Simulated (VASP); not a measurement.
# Sb3Au (Im-3m) in VASP: further runs

Sb3Au is run at these levels: r2SCAN; tasks: single point.

Everything below comes from runs of VASP 6.6.1. Logs are shortened: lines on timing, memory, paths and dates and some standing lists are left out, and cuts for length are marked.

### Step 1. The cell of the first run

Symmetry: Im-3m, No. 229, cubic system. Conventional cell: a = 6.080 Å, b = 6.080 Å, c = 6.080 Å, α = 90.00°, β = 90.00°, γ = 90.00°. Within 4.0 Å of Sb (site symmetry 4/mmm) lie 4 Sb at 3.04 Å and 2 Au at 3.04 Å. Au (site symmetry m-3m) has 6 Sb at 3.04 Å within 4.0 Å.

### Step 2. Single point, r2SCAN

Contents of POSCAR:

```
Sb3Au
1.0
   -3.0400000000      3.0400000000      3.0400000000
    3.0400000000     -3.0400000000      3.0400000000
    3.0400000000      3.0400000000     -3.0400000000
Sb Au
3 1
Direct
    0.0000000000      0.5000000000      0.5000000000
    0.5000000000      0.0000000000      0.5000000000
    0.5000000000      0.5000000000      0.0000000000
    0.0000000000      0.0000000000      0.0000000000
```

Contents of INCAR.step1:

```
PREC = Accurate ; ENCUT = 520
ISMEAR = 0 ; SIGMA = 0.1
LREAL = False ; LASPH = True
NELM = 100 ; NBANDS = 21
GGA = PE ; ALGO = Normal
EDIFF = 1E-4 ; LWAVE = True
LCHARG = False
```

Contents of INCAR.step2:

```
PREC = Accurate ; ENCUT = 520
EDIFF = 1E-6 ; ISMEAR = 0
SIGMA = 0.1 ; LREAL = False
LASPH = True ; NELM = 100
ALGO = Normal ; ISIF = 2
LWAVE = False ; LCHARG = False
METAGGA = R2SCAN ; LMIXTAU = True
NBANDS = 21 ; ISTART = 1
```

Contents of KPOINTS:

```
Automatic mesh
0
Gamma
  4 4 4
```

Potentials or basis: VASP PAW PBE potentials, release 64 (Sb, Au).

On the command line:

```
cat potpaw_PBE.64/Sb/POTCAR potpaw_PBE.64/Au/POTCAR > POTCAR
cp INCAR.step1 INCAR
mpirun -np 1 vasp_std > vasp.out
cp INCAR.step2 INCAR
mpirun -np 1 vasp_std > vasp.out
```

OUTCAR:

```text
PREC = Accurate
   ENCUT = 520
   EDIFF = 1E-6
   ISMEAR = 0
   LREAL = False
   LASPH = True
   NELM = 100
   ISIF = 2
   METAGGA = R2SCAN
   ISTART = 1

 ion  position               nearest neighbor table
   1  0.000  0.500  0.500-   2 3.04   3 3.04   4 3.04   4 3.04   3 3.04   2 3.04
   2  0.500  0.000  0.500-   1 3.04   3 3.04   4 3.04   3 3.04   4 3.04   1 3.04
   3  0.500  0.500  0.000-   1 3.04   2 3.04   4 3.04   2 3.04   1 3.04   4 3.04
   4  0.000  0.000  0.000-   1 3.04   2 3.04   3 3.04   1 3.04   2 3.04   3 3.04

  LATTYP: Found a body centered cubic cell.
 ALAT       =     6.0800000000

  Lattice vectors:

 A1 = (  -3.0400000000,   3.0400000000,   3.0400000000)
 A2 = (   3.0400000000,  -3.0400000000,   3.0400000000)
 A3 = (   3.0400000000,   3.0400000000,  -3.0400000000)

Analysis of symmetry for initial positions (statically):
=====================================================================
 Subroutine PRICEL returns:
 Original cell was already a primitive cell.

 Routine SETGRP: Setting up the symmetry group for a
 body centered cubic supercell.

 Subroutine GETGRP returns: Found 48 space group operations
 (whereof 48 operations were pure point group operations)
 out of a pool of 48 trial point group operations.

The static configuration has the point symmetry O_h .

Analysis of symmetry for dynamics (positions and initial velocities):
=====================================================================
 Subroutine PRICEL returns:
 Original cell was already a primitive cell.

 Routine SETGRP: Setting up the symmetry group for a
 body centered cubic supercell.

 Subroutine GETGRP returns: Found 48 space group operations
 (whereof 48 operations were pure point group operations)
 out of a pool of 48 trial point group operations.

The dynamic configuration has the point symmetry O_h .

 Subroutine INISYM returns: Found 48 space group operations
 (whereof 48 operations are pure point group operations),
 and found     1 'primitive' translations

----------------------------------------------------------------------------------------

                                     Primitive cell

  volume of cell :     112.3779

  direct lattice vectors                    reciprocal lattice vectors
    -3.040000000  3.040000000  3.040000000     0.000000000  0.164473684  0.164473684
[... 72 lines left out ...]
   NELM   =    100;   NELMIN=  2; NELMDL=  0     # of ELM steps
   EDIFF  = 0.1E-05   stopping-criterion for ELM
   LREAL  =      F    real-space projection
   EDIFFG = 0.1E-04   stopping-criterion for IOM
   NSW    =      0    number of steps for IOM
   IBRION =     -1    ionic relax: 0-MD 1-quasi-New 2-CG
   NFREE  =      0    steps in history (QN), initial steepest desc. (CG)
   ISIF   =      2    stress and relaxation
   ISYM   =      2    0-nonsym 1-usesym 2-fastsym
   POTIM  = 0.5000    time-step for ionic-motion
   TEBEG  =    0.0;   TEEND  =   0.0 temperature during run
   PSTRESS=    0.0 pullay stress
   NELECT =      26.0000    total number of electrons
   NUPDOWN=      -1.0000    fix difference up-down
   EMIN   =  10.00;   EMAX   =-10.00  energy-range for DOS
   EFERMI =   0.00;   METHOD = LEGACY
   ISMEAR =     0;   SIGMA  =   0.10  broadening in eV -4-tet -1-fermi 0-gaus
   EFERMI_NEDOS =   21; number of points for ismear=-14 and -15
   IALGO  =     38    algorithm
   IMIX   =      4    mixing-type and parameters
     AMIX     =   0.40;   BMIX     =  1.00
     AMIX_MAG =   1.60;   BMIX_MAG =  1.00
  volume/ion in A,a.u.               =      28.09       189.59
  Fermi-wavevector in a.u.,A,eV,Ry     =   1.005015  1.899202 13.742623  1.010054
  Thomas-Fermi vector in A             =   2.137667
   LORBIT       =      0    0 simple, 1 ext, 2 COOP (PROOUT), +10 PAW based schemes
   METAGGA = R2SCAN    functional components
   LHFCALC =     F    Hartree Fock is set to
   AEXX    =    0.0000 exact exchange contribution
   IVDW    =     0    specifies the selected vdW correction
   LEPSILON=     F    determine dielectric tensor
   LRPA    =     F    only Hartree local field effects (RPA)
 non-spin polarized calculation
 Gauss-broadening in eV      SIGMA  =   0.10
  energy-cutoff  :      520.00
  volume of cell :      112.38
 maximum number of plane-waves:      3044
   NGX = 19   NGY = 19   NGZ = 19

 number of electron      26.0000002 magnetization

 Free energy of the ion-electron system (eV)
  ---------------------------------------------------
  ext. energy  EPLUGINS =         0.00000000
  ---------------------------------------------------
  free energy    TOTEN  =      -126.93896627 eV

  energy without entropy =     -126.90959641  energy(sigma->0) =     -126.92428134

 E-fermi :   6.6241     XC(G=0): -10.4352

 val. band max:        6.5664967197   @ k =   0.5000   0.0000   0.0000
 cond. band min:       6.7092132309   @ k =   0.5000   0.0000   0.0000
 fundamental gap:      0.1427165112
 Fermi energy:         6.6241047222

 k-point     1 :       0.0000    0.0000    0.0000
  band No.  band energies     occupation
      1      -5.7749      2.00000
      2      -1.0226      2.00000
      3      -1.0226      2.00000
      4       2.5054      2.00000
      5       2.5054      2.00000
      6       2.5054      2.00000
[... 181 lines left out ...]
     20      13.3682      0.00000
     21      13.3682      0.00000

------------------------ aborting loop because EDIFF is reached ----------------------------------------

  FORCE on cell =-STRESS in cart. coord.  units (eV):
  Direction    XX          YY          ZZ          XY          YZ          ZX
  --------------------------------------------------------------------------------------
  -------------------------------------------------------------------------------------
  Total       -3.5397740     -3.5397740     -3.5397740      0.0000000     -0.0000000     -0.0000000
  in kB      -50.4667543    -50.4667543    -50.4667543      0.0000000     -0.0000000     -0.0000000
  external PRESSURE =     -50.4667543 kB  Pullay stress =       0.0000000 kB

 VOLUME and BASIS-vectors are now :
 -----------------------------------------------------------------------------
  energy-cutoff  :      520.00
  volume of cell :      112.38
      direct lattice vectors                 reciprocal lattice vectors
    -3.040000000  3.040000000  3.040000000     0.000000000  0.164473684  0.164473684
     3.040000000 -3.040000000  3.040000000     0.164473684  0.000000000  0.164473684
     3.040000000  3.040000000 -3.040000000     0.164473684  0.164473684  0.000000000

 POSITION                                       TOTAL-FORCE (eV/Angst)
 -----------------------------------------------------------------------------------
      3.04000      0.00000      0.00000         0.000000      0.000000     -0.000000
      0.00000      3.04000      0.00000        -0.000000     -0.000000      0.000000
      0.00000      0.00000      3.04000        -0.000000      0.000000     -0.000000
      0.00000      0.00000      0.00000         0.000000     -0.000000      0.000000
 -----------------------------------------------------------------------------------
    total drift:                               -0.000000      0.000000      0.000000

  FREE ENERGIE OF THE ION-ELECTRON SYSTEM (eV)
  ---------------------------------------------------
  free  energy   TOTEN  =      -126.9389662742 eV

  energy  without entropy=     -126.9095964137  energy(sigma->0) =     -126.92428134
```

OSZICAR.step1:

```text
N       E                     dE             d eps       ncg     rms          rms(c)
DAV:   1     0.133268614755E+03    0.13327E+03   -0.96963E+03   336   0.101E+03
DAV:   2    -0.860851745104E+01   -0.14188E+03   -0.13560E+03   410   0.187E+02
DAV:   3    -0.154552649671E+02   -0.68467E+01   -0.67418E+01   386   0.446E+01
DAV:   4    -0.155310474484E+02   -0.75782E-01   -0.75716E-01   392   0.511E+00
DAV:   5    -0.155319385235E+02   -0.89108E-03   -0.89106E-03   369   0.612E-01    0.583E+00
DAV:   6    -0.151346069039E+02    0.39733E+00   -0.42080E+00   356   0.144E+01    0.496E+00
DAV:   7    -0.150508757912E+02    0.83731E-01   -0.34375E-01   341   0.463E+00    0.257E+00
DAV:   8    -0.150511926813E+02   -0.31689E-03   -0.94775E-02   366   0.190E+00    0.516E-01
DAV:   9    -0.150458661312E+02    0.53266E-02   -0.23175E-02   341   0.129E+00    0.190E-01
DAV:  10    -0.150460778035E+02   -0.21167E-03   -0.11515E-03   361   0.196E-01    0.602E-02
DAV:  11    -0.150460115736E+02    0.66230E-04   -0.34714E-04   348   0.158E-01
   1 F= -.15046012E+02 E0= -.15030111E+02  d E =-.318019E-01
```

Run time: 2 min. Hardware: 1 thread of Intel Xeon Platinum 8259CL at 2.50GHz (Skylake/Cascade Lake), shared host; peak memory 0.26 GiB.

What came out:

```
Free energy            : -126.9390 eV
Pressure               : -5.0 GPa
Band gap on the k mesh : zero (bands 13 and 14 overlap by 2.61 eV)
```

Caveat: the k points lie up to 0.37 Å⁻¹ apart, too coarse for converged energies and pressures of a metal; the PAW data sets were made with another functional, which shifts forces and pressure a little; spin-orbit coupling is left out, which moves the levels of the heavy elements.

### Step 3. Single point, r2SCAN

POSCAR is that of step 2.

Contents of INCAR.step1:

```
PREC     = Accurate       # precision mode
ENCUT    = 520            # plane-wave cutoff, eV
ISMEAR   = 0              # smearing method
SIGMA    = 0.1            # smearing width, eV
LREAL    = False          # projectors in reciprocal space
LASPH    = True           # aspherical terms in the spheres
NELM     = 100            # most SCF steps
NBANDS   = 21             # bands
GGA      = PE             # functional
ALGO     = Normal         # electronic algorithm
EDIFF    = 1E-4           # SCF threshold, eV
LWAVE    = True           # write WAVECAR
LCHARG   = False          # write CHGCAR
```

Contents of INCAR.step2:

```
PREC     = Accurate       # precision mode
ENCUT    = 520            # plane-wave cutoff, eV
EDIFF    = 1E-6           # SCF threshold, eV
ISMEAR   = 0              # smearing method
SIGMA    = 0.1            # smearing width, eV
LREAL    = False          # projectors in reciprocal space
LASPH    = True           # aspherical terms in the spheres
NELM     = 100            # most SCF steps
ALGO     = Normal         # electronic algorithm
ISIF     = 2              # what is computed and relaxed
LWAVE    = False          # write WAVECAR
LCHARG   = False          # write CHGCAR
METAGGA  = R2SCAN         # meta-GGA
LMIXTAU  = True         
NBANDS   = 21             # bands
ISTART   = 1
```

Contents of KPOINTS:

```
Automatic mesh
0
Gamma
  6 6 6
```

Potentials or basis: VASP PAW PBE potentials, release 64 (Sb, Au).

On the command line:

```
cat potpaw_PBE.64/Sb/POTCAR potpaw_PBE.64/Au/POTCAR > POTCAR
cp INCAR.step1 INCAR
mpirun -np 1 vasp_std > vasp.out
cp INCAR.step2 INCAR
mpirun -np 1 vasp_std > vasp.out
```

Wall time 3.2 min (1 thread of Intel Xeon Platinum 8259CL at 2.50GHz (Skylake/Cascade Lake), shared host); peak memory 0.27 GiB.

The run converged. Its results:

```yaml
Free_energy: -127.2307 eV
Pressure: -5.1 GPa
Band_gap_on_the_k_mesh: zero (bands 13 and 14 overlap by 2.47 eV)
```

Levels at points of the mesh, in eV from the Fermi level:
```csv
k point,band 9,band 10,band 11,band 12,band 13,band 14,band 15,band 16,band 17,band 18
"(0.00, 0.00, 0.00)",-3.73,-3.33,-3.33,-1.44,-1.44,-1.44,-0.96,4.17,4.17,4.17
"(0.50, 0.00, 0.00)",-3.04,-2.94,-2.06,-0.53,-0.04,0.11,1.11,2.58,5.02,5.04
"(0.50, 0.50, 0.50)",-3.85,-3.55,-3.55,-0.14,-0.14,-0.14,0.32,6.30,6.30,6.30
```

Caveat: the PAW data sets were made with another functional, which shifts forces and pressure a little; spin-orbit coupling is left out, which moves the levels of the heavy elements.

### Step 4. Single point, r2SCAN

POSCAR is that of step 3.

Contents of INCAR.step1:

```
SYSTEM = Sb3Au
PREC = Accurate
ENCUT = 520
ISMEAR = 0
SIGMA = 0.1
LREAL = .FALSE.
LASPH = .TRUE.
NELM = 80
NBANDS = 21
GGA = PE
ALGO = Normal
EDIFF = 1E-4
LWAVE = .TRUE.
LCHARG = .FALSE.
```

Contents of INCAR.step2:

```
SYSTEM = Sb3Au
PREC = Accurate
ENCUT = 520
EDIFF = 1E-7
ISMEAR = 0
SIGMA = 0.1
LREAL = .FALSE.
LASPH = .TRUE.
NELM = 80
ALGO = Normal
ISIF = 2
LWAVE = .FALSE.
LCHARG = .FALSE.
METAGGA = R2SCAN
LMIXTAU = .TRUE.
NBANDS = 21
ISTART = 1
```

Contents of KPOINTS:

```
Automatic mesh
0
G
  8 8 8
  0 0 0
```

On the command line:

```
cat potpaw_PBE.64/Sb/POTCAR potpaw_PBE.64/Au/POTCAR > POTCAR
cp INCAR.step1 INCAR
mpirun -np 1 vasp_std > vasp.out
cp INCAR.step2 INCAR
mpirun -np 1 vasp_std > vasp.out
```

Wall time 5.2 min (1 thread of Intel Xeon Platinum 8259CL at 2.50GHz (Skylake/Cascade Lake), shared host); peak memory 0.29 GiB.

It converged, with:

```yaml
Free_energy: -127.2897 eV
Pressure: -5.0 GPa
Band_gap_on_the_k_mesh: zero (bands 13 and 14 overlap by 2.70 eV)
```

Levels at points of the mesh, in eV from the Fermi level:
```
           k point  band 9  band 10  band 11  band 12  band 13  band 14  band 15  band 16  band 17  band 18
(0.00, 0.00, 0.00)   -3.77    -3.43    -3.43    -1.50    -1.50    -1.50    -1.04     4.12     4.12     4.12
(0.50, 0.00, 0.00)   -3.13    -3.01    -2.11    -0.57    -0.07     0.07     1.06     2.53     4.95     4.98
(0.50, 0.50, 0.50)   -3.95    -3.65    -3.65    -0.19    -0.19    -0.19     0.25     6.27     6.27     6.27
```

Caveat: the PAW data sets were made with another functional, which shifts forces and pressure a little; spin-orbit coupling is left out, which moves the levels of the heavy elements.

### Step 5. Single point, r2SCAN

POSCAR is that of step 4.

Contents of INCAR.step1:

```
SYSTEM = Sb3Au
ALGO     = Normal         ! electronic algorithm
EDIFF    = 1E-5           ! SCF threshold, eV
ENCUT    = 550            ! plane-wave cutoff, eV
GGA      = PE             ! functional
GGA_COMPAT= .False.      
ISMEAR   = 0              ! smearing method
LASPH    = .True.         ! aspherical terms in the spheres
LCHARG   = .False.        ! write CHGCAR
LREAL    = .False.        ! projectors in reciprocal space
LWAVE    = .True.         ! write WAVECAR
NBANDS   = 40             ! bands
NELM     = 120            ! most SCF steps
PREC     = Accurate       ! precision mode
SIGMA    = 0.1            ! smearing width, eV
```

Contents of INCAR.step2:

```
SYSTEM = Sb3Au
ALGO     = Normal         ! electronic algorithm
EDIFF    = 1E-6           ! SCF threshold, eV
ENCUT    = 550            ! plane-wave cutoff, eV
GGA_COMPAT= .False.      
ISIF     = 2              ! what is computed and relaxed
ISMEAR   = 0              ! smearing method
ISTART   = 1            
LASPH    = .True.         ! aspherical terms in the spheres
LCHARG   = .True.         ! write CHGCAR
LELF     = .True.         ! ELF
LMIXTAU  = .True.       
LREAL    = .False.        ! projectors in reciprocal space
LVHAR    = .True.       
LWAVE    = .False.        ! write WAVECAR
METAGGA  = R2SCAN         ! meta-GGA
NBANDS   = 40             ! bands
NELM     = 120            ! most SCF steps
PREC     = Accurate       ! precision mode
SIGMA    = 0.1            ! smearing width, eV
```

Contents of KPOINTS:

```
k-points
0
Gamma
  1 1 1
  0 0 0
```

Potentials or basis: VASP PAW PBE potentials, release 64 (Sb_d_GW, Au_sv_GW).

On the command line:

```
cat potpaw_PBE.64/Sb_d_GW/POTCAR potpaw_PBE.64/Au_sv_GW/POTCAR > POTCAR
cp INCAR.step1 INCAR
mpirun -np 1 vasp_gam > vasp.out
cp INCAR.step2 INCAR
mpirun -np 1 vasp_gam > vasp.out
```

It took 82 s on 1 thread of AMD EPYC 7R43 (Zen 3), shared host; peak memory 0.22 GiB.

Results (log left out):

```yaml
Free_energy: -124.1066 eV
Pressure: 3.6 GPa
Band_gap_on_the_k_mesh: zero (filled and empty bands touch)
```

Levels at points of the mesh, in eV from the Fermi level:
| k point | band 29 | band 30 | band 31 | band 32 | band 33 | band 34 | band 35 | band 36 | band 37 | band 38 |
| --- | --- | --- | --- | --- | --- | --- | --- | --- | --- | --- |
| (0.00, 0.00, 0.00) | -1.83 | -1.83 | -0.03 | -0.03 | -0.03 | 0.10 | 5.65 | 5.65 | 5.65 | 7.04 |

Caveat: the k points lie up to 1.46 Å⁻¹ apart, too coarse for converged energies and pressures of a metal; the PAW data sets were made with another functional, which shifts forces and pressure a little; spin-orbit coupling is left out, which moves the levels of the heavy elements.

### Step 6. Summary

| potentials or basis | k mesh | cutoff (eV) | gap on the mesh (eV) | pressure (GPa) |
| --- | --- | --- | --- | --- |
| VASP PAW PBE potentials, release 64 (Sb, Au) | 4 × 4 × 4 | 520 | none | -5.0 |
| VASP PAW PBE potentials, release 64 (Sb, Au) | 6 × 6 × 6 | 520 | none | -5.1 |
| VASP PAW PBE potentials, release 64 (Sb, Au) | 8 × 8 × 8 | 520 | none | -5.0 |
| VASP PAW PBE potentials, release 64 (Sb_d_GW, Au_sv_GW) | 1 × 1 × 1 | 550 | none | 3.6 |

Alike in all rows: task single point; level r2SCAN; no spin polarisation; cell as given; smearing gaussian 0.1 eV.

Caveats: some runs use coarse meshes; the PAW data sets were made with another functional, which shifts forces and pressure a little; spin-orbit coupling is left out, which moves the levels of the heavy elements.

Total energies depend on the potentials used, so only differences within one code and one set of settings carry meaning.
